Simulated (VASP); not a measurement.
# BeAu (P2_13) in VASP: single point with LDA

Aim: the single point of BeAu with LDA.

Program: VASP 6.6.1. These are calculated values, not measurements. Logs are shortened: lines on timing, memory, paths and dates and some standing lists are left out, and cuts for length are marked.

### 1 The cell of the first run

The structure is cubic, space group P2_13 (No. 198). Conventional cell: a = 4.621 Å, b = 4.621 Å, c = 4.621 Å, α = 90.00°, β = 90.00°, γ = 90.00°. Within 3.3 Å of Be (site symmetry 3) lie 7 Au at 2.47 Å and 6 Be at 2.86 Å. Within 3.3 Å of Au (site symmetry 3) lie 7 Be at 2.47 Å and 6 Au at 2.86 Å.

### 2 Single point, LDA

The input, INCAR:

```
SYSTEM = BeAu
  PREC = Accurate
  ENCUT = 520
  EDIFF = 1E-6
  ISMEAR = 0
  SIGMA = 0.1
  LREAL = .FALSE.
  LASPH = .TRUE.
  NELM = 80
  ALGO = Fast
  ISIF = 2
  LWAVE = .FALSE.
  LCHARG = .TRUE.
  LELF = .TRUE.
  LVHAR = .TRUE.
  NBANDS = 36
```

The input, KPOINTS:

```
regular mesh
0
G
  6 6 6
  0 0 0
```

The input, POSCAR:

```
BeAu
1.0
    4.6213238873      0.0000000000      0.0000000000
    0.0000000000      4.6213238873      0.0000000000
    0.0000000000      0.0000000000      4.6213238873
Be Au
4 4
Direct
    0.1542647885      0.3457352115      0.6542647885
    0.3457352115      0.6542647885      0.1542647885
    0.6542647885      0.1542647885      0.3457352115
    0.8457352115      0.8457352115      0.8457352115
    0.8457606362      0.6542393638      0.3457606362
    0.6542393638      0.3457606362      0.8457606362
    0.3457606362      0.8457606362      0.6542393638
    0.1542393638      0.1542393638      0.1542393638
```

Potentials or basis: VASP PAW LDA potentials, release 64 (Be, Au).

Launch:

```sh
> cat potpaw_LDA.64/Be/POTCAR potpaw_LDA.64/Au/POTCAR > POTCAR
> mpirun -np 1 vasp_std > vasp.out
```

OUTCAR:

```text
SYSTEM = BeAu
   PREC = Accurate
   ENCUT = 520
   EDIFF = 1E-6
   ISMEAR = 0
   LREAL = .FALSE.
   LASPH = .TRUE.
   NELM = 80
   ISIF = 2

 ion  position               nearest neighbor table
   1  0.154  0.346  0.654-   5 2.47   6 2.47   7 2.47   8 2.47   7 2.47   8 2.47   6 2.47
   2  0.346  0.654  0.154-   6 2.47   5 2.47   7 2.47   8 2.47   5 2.47   7 2.47   8 2.47
   3  0.654  0.154  0.346-   7 2.47   6 2.47   5 2.47   8 2.47   6 2.47   5 2.47   8 2.47
   4  0.846  0.846  0.846-   8 2.47   6 2.47   7 2.47   5 2.47   6 2.47   5 2.47   7 2.47
   5  0.846  0.654  0.346-   1 2.47   2 2.47   3 2.47   4 2.47   3 2.47   4 2.47   2 2.47   8 2.86
                             6 2.86   6 2.86   8 2.86   7 2.86   7 2.86
   6  0.654  0.346  0.846-   2 2.47   1 2.47   3 2.47   4 2.47   1 2.47   3 2.47   4 2.47   8 2.86
                             5 2.86   5 2.86   7 2.86   7 2.86   8 2.86
   7  0.346  0.846  0.654-   3 2.47   2 2.47   1 2.47   4 2.47   2 2.47   1 2.47   4 2.47   8 2.86
                             8 2.86   5 2.86   6 2.86   6 2.86   5 2.86
   8  0.154  0.154  0.154-   4 2.47   2 2.47   3 2.47   1 2.47   2 2.47   1 2.47   3 2.47   5 2.86
                             6 2.86   7 2.86   7 2.86   5 2.86   6 2.86

  LATTYP: Found a simple cubic cell.
 ALAT       =     4.6213238873

  Lattice vectors:

 A1 = (   4.6213238873,   0.0000000000,   0.0000000000)
 A2 = (   0.0000000000,   4.6213238873,   0.0000000000)
 A3 = (   0.0000000000,   0.0000000000,   4.6213238873)

Analysis of symmetry for initial positions (statically):
=====================================================================
 Subroutine PRICEL returns:
 Original cell was already a primitive cell.

 Routine SETGRP: Setting up the symmetry group for a
 simple cubic supercell.

 Subroutine GETGRP returns: Found 12 space group operations
 (whereof  3 operations were pure point group operations)
 out of a pool of 48 trial point group operations.

The static configuration has the point symmetry C_3 .
 The point group associated with its full space group is T   .

Analysis of symmetry for dynamics (positions and initial velocities):
=====================================================================
 Subroutine PRICEL returns:
 Original cell was already a primitive cell.

 Routine SETGRP: Setting up the symmetry group for a
 simple cubic supercell.

 Subroutine GETGRP returns: Found 12 space group operations
 (whereof  3 operations were pure point group operations)
 out of a pool of 48 trial point group operations.

The dynamic configuration has the point symmetry C_3 .
 The point group associated with its full space group is T   .

 Subroutine INISYM returns: Found 12 space group operations
 (whereof  3 operations are pure point group operations),
 and found     1 'primitive' translations

----------------------------------------------------------------------------------------

                                     Primitive cell

  volume of cell :      98.6959

  direct lattice vectors                    reciprocal lattice vectors
     4.621323887  0.000000000  0.000000000     0.216388209  0.000000000  0.000000000
     0.000000000  4.621323887  0.000000000     0.000000000  0.216388209  0.000000000
     0.000000000  0.000000000  4.621323887     0.000000000  0.000000000  0.216388209

  length of vectors
     4.621323887  4.621323887  4.621323887     0.216388209  0.216388209  0.216388209

  position of ions in fractional coordinates (direct lattice)
     0.154264789  0.345735211  0.654264789
     0.345735211  0.654264789  0.154264789
     0.654264789  0.154264789  0.345735211
     0.845735211  0.845735211  0.845735211
     0.845760636  0.654239364  0.345760636
     0.654239364  0.345760636  0.845760636
     0.345760636  0.845760636  0.654239364
     0.154239364  0.154239364  0.154239364

  ion indices of the primitive-cell ions
   primitive index   ion index
                 1           1
                 2           2
                 3           3
                 4           4
                 5           5
                 6           6
                 7           7
                 8           8

----------------------------------------------------------------------------------------

 KPOINTS: regular mesh

Automatic generation of k-mesh.
 Grid dimensions read from file:
 generate k-points for:    6    6    6

 Generating k-lattice:

  Cartesian coordinates                     Fractional coordinates (reciprocal lattice)
     0.036064702  0.000000000  0.000000000     0.166666667  0.000000000  0.000000000
     0.000000000  0.036064702  0.000000000     0.000000000  0.166666667  0.000000000
     0.000000000  0.000000000  0.036064702     0.000000000  0.000000000  0.166666667

  Length of vectors
     0.036064702  0.036064702  0.036064702

  Shift w.r.t. Gamma in fractional coordinates (k-lattice)
     0.000000000  0.000000000  0.000000000

 Subroutine IBZKPT returns following result:
 ===========================================

 Found     24 irreducible k-points:

 Following reciprocal coordinates:
            Coordinates               Weight
  0.000000  0.000000  0.000000      1.000000
  0.166667  0.000000  0.000000      6.000000
  0.333333  0.000000  0.000000      6.000000
  0.500000  0.000000  0.000000      3.000000
  0.166667  0.166667  0.000000     12.000000
  0.333333  0.166667  0.000000     12.000000
[... 16 lines left out ...]
  0.500000  0.500000  0.333333      6.000000
  0.500000  0.500000  0.500000      1.000000
   k-points           NKPTS =     24   k-points in BZ     NKDIM =     24   number of bands    NBANDS=     36
   number of dos      NEDOS =    301   number of ions     NIONS =      8
   total plane-waves  NPLWV =  46656
   dimension x,y,z NGX =    36 NGY =   36 NGZ =   36
   dimension x,y,z NGXF=    72 NGYF=   72 NGZF=   72
   ions per type =               4   4
   NGX,Y,Z   is equivalent  to a cutoff of  12.95, 12.95, 12.95 a.u.
   NGXF,Y,Z  is equivalent  to a cutoff of  25.90, 25.90, 25.90 a.u.
 SYSTEM =  BeAu
   PREC   = accura    normal or accurate (medium, high low for compatibility)
   ISTART =      0    job   : 0-new  1-cont  2-samecut
   ICHARG =      2    charge: 1-file 2-atom 10-const
   ISPIN  =      1    spin polarized calculation?
   LNONCOLLINEAR =      F non collinear calculations
   LSORBIT =      F    spin-orbit coupling
   LASPH  =      T    aspherical Exc in radial PAW
   ENCUT  =  520.0 eV  38.22 Ry    6.18 a.u.   8.59  8.59  8.59*2*pi/ulx,y,z
   NELM   =     80;   NELMIN=  2; NELMDL= -5     # of ELM steps
   EDIFF  = 0.1E-05   stopping-criterion for ELM
   LREAL  =      F    real-space projection
   EDIFFG = 0.1E-04   stopping-criterion for IOM
   NSW    =      0    number of steps for IOM
   IBRION =     -1    ionic relax: 0-MD 1-quasi-New 2-CG
   NFREE  =      0    steps in history (QN), initial steepest desc. (CG)
   ISIF   =      2    stress and relaxation
   ISYM   =      2    0-nonsym 1-usesym 2-fastsym
   POTIM  = 0.5000    time-step for ionic-motion
   TEBEG  =    0.0;   TEEND  =   0.0 temperature during run
   PSTRESS=    0.0 pullay stress
   NELECT =      52.0000    total number of electrons
   NUPDOWN=      -1.0000    fix difference up-down
   EMIN   =  10.00;   EMAX   =-10.00  energy-range for DOS
   EFERMI =   0.00;   METHOD = LEGACY
   ISMEAR =     0;   SIGMA  =   0.10  broadening in eV -4-tet -1-fermi 0-gaus
   EFERMI_NEDOS =   21; number of points for ismear=-14 and -15
   IALGO  =     68    algorithm
   IMIX   =      4    mixing-type and parameters
     AMIX     =   0.40;   BMIX     =  1.00
     AMIX_MAG =   1.60;   BMIX_MAG =  1.00
  volume/ion in A,a.u.               =      12.34        83.25
  Fermi-wavevector in a.u.,A,eV,Ry     =   1.322238  2.498667 23.787236  1.748313
  Thomas-Fermi vector in A             =   2.451933
   LORBIT       =      0    0 simple, 1 ext, 2 COOP (PROOUT), +10 PAW based schemes
   GGA     = CA    functional components
   LHFCALC =     F    Hartree Fock is set to
   AEXX    =    0.0000 exact exchange contribution
   IVDW    =     0    specifies the selected vdW correction
   LEPSILON=     F    determine dielectric tensor
   LRPA    =     F    only Hartree local field effects (RPA)
 non-spin polarized calculation
 RMM-DIIS sequential band-by-band and
 Gauss-broadening in eV      SIGMA  =   0.10
  energy-cutoff  :      520.00
  volume of cell :       98.70
 maximum number of plane-waves:      2680
 NGX is ok and might be reduce to    36
   NGX = 17   NGY = 17   NGZ = 17

 number of electron      51.9999988 magnetization

 Free energy of the ion-electron system (eV)
  ---------------------------------------------------
  ext. energy  EPLUGINS =         0.00000000
  ---------------------------------------------------
  free energy    TOTEN  =       -36.23597424 eV

  energy without entropy =      -36.22322016  energy(sigma->0) =      -36.22959720

 E-fermi :   9.3247     XC(G=0): -12.2634

 val. band max:        9.3232844513   @ k =   0.5000   0.3333   0.3333
 cond. band min:       9.3836198357   @ k =   0.1667   0.1667   0.0000
 fundamental gap:      0.0603353845
 Fermi energy:         9.3247032371

 k-point     1 :       0.0000    0.0000    0.0000
  band No.  band energies     occupation
      1      -1.7624      2.00000
      2       1.6974      2.00000
      3       1.6974      2.00000
      4       1.6974      2.00000
      5       2.4386      2.00000
      6       2.4386      2.00000
[... 28 lines left out ...]
     35      14.8612      0.00000
     36      15.6079      0.00000

 k-point     2 :       0.1667    0.0000    0.0000
  band No.  band energies     occupation
      1      -1.5513      2.00000
      2       1.5727      2.00000
      3       1.6995      2.00000
      4       1.7010      2.00000
      5       2.2930      2.00000
      6       2.3565      2.00000
[... 28 lines left out ...]
     35      15.1981      0.00000
     36      15.8856      0.00000
[... 817 lines left out ...]
     35      16.7738      0.00000
     36      16.7739      0.00000

 k-point    24 :       0.5000    0.5000    0.5000
  band No.  band energies     occupation
      1       1.3481      2.00000
      2       1.3481      2.00000
      3       1.3481      2.00000
      4       1.3481      2.00000
      5       2.7773      2.00000
      6       2.7773      2.00000
[... 28 lines left out ...]
     35      16.3689      0.00000
     36      16.3689      0.00000

------------------------ aborting loop because EDIFF is reached ----------------------------------------

  FORCE on cell =-STRESS in cart. coord.  units (eV):
  Direction    XX          YY          ZZ          XY          YZ          ZX
  --------------------------------------------------------------------------------------
  -------------------------------------------------------------------------------------
  Total        0.3381773      0.3381773      0.3381773      0.0000000     -0.0000000      0.0000000
  in kB        5.4897904      5.4897904      5.4897904      0.0000000     -0.0000000      0.0000000
  external PRESSURE =       5.4897904 kB  Pullay stress =       0.0000000 kB

 VOLUME and BASIS-vectors are now :
 -----------------------------------------------------------------------------
  energy-cutoff  :      520.00
  volume of cell :       98.70
      direct lattice vectors                 reciprocal lattice vectors
     4.621323887  0.000000000  0.000000000     0.216388209  0.000000000  0.000000000
     0.000000000  4.621323887  0.000000000     0.000000000  0.216388209  0.000000000
     0.000000000  0.000000000  4.621323887     0.000000000  0.000000000  0.216388209

 POSITION                                       TOTAL-FORCE (eV/Angst)
 -----------------------------------------------------------------------------------
      0.71291      1.59775      3.02357        -0.005206      0.005206     -0.005206
      1.59775      3.02357      0.71291         0.005206     -0.005206     -0.005206
      3.02357      0.71291      1.59775        -0.005206     -0.005206      0.005206
      3.90842      3.90842      3.90842         0.005206      0.005206      0.005206
      3.90853      3.02345      1.59787        -0.002541      0.002541     -0.002541
      3.02345      1.59787      3.90853         0.002541     -0.002541     -0.002541
      1.59787      3.90853      3.02345        -0.002541     -0.002541      0.002541
      0.71279      0.71279      0.71279         0.002541      0.002541      0.002541
 -----------------------------------------------------------------------------------
    total drift:                               -0.000000     -0.000000     -0.000000

  FREE ENERGIE OF THE ION-ELECTRON SYSTEM (eV)
  ---------------------------------------------------
  free  energy   TOTEN  =       -36.2359742354 eV

  energy  without entropy=      -36.2232201571  energy(sigma->0) =      -36.22959720
```

It took 34 s on 1 thread of Intel Xeon 6975P-C (Granite Rapids), shared host; peak memory 0.21 GiB.

What came out:

- Free energy: -36.2360 eV
- Pressure: 0.5 GPa
- Largest force: 0.009 eV/Å
- Band gap on the k mesh: zero (bands 26 and 27 overlap by 1.99 eV)

Forces in eV/Å, atoms in the order of the input:
```
Be  -0.005  0.005 -0.005
Be   0.005 -0.005 -0.005
Be  -0.005 -0.005  0.005
Be   0.005  0.005  0.005
Au  -0.003  0.003 -0.003
Au   0.003 -0.003 -0.003
Au  -0.003 -0.003  0.003
Au   0.003  0.003  0.003
```

Caveat: spin-orbit coupling is left out, which moves the levels of the heavy elements.
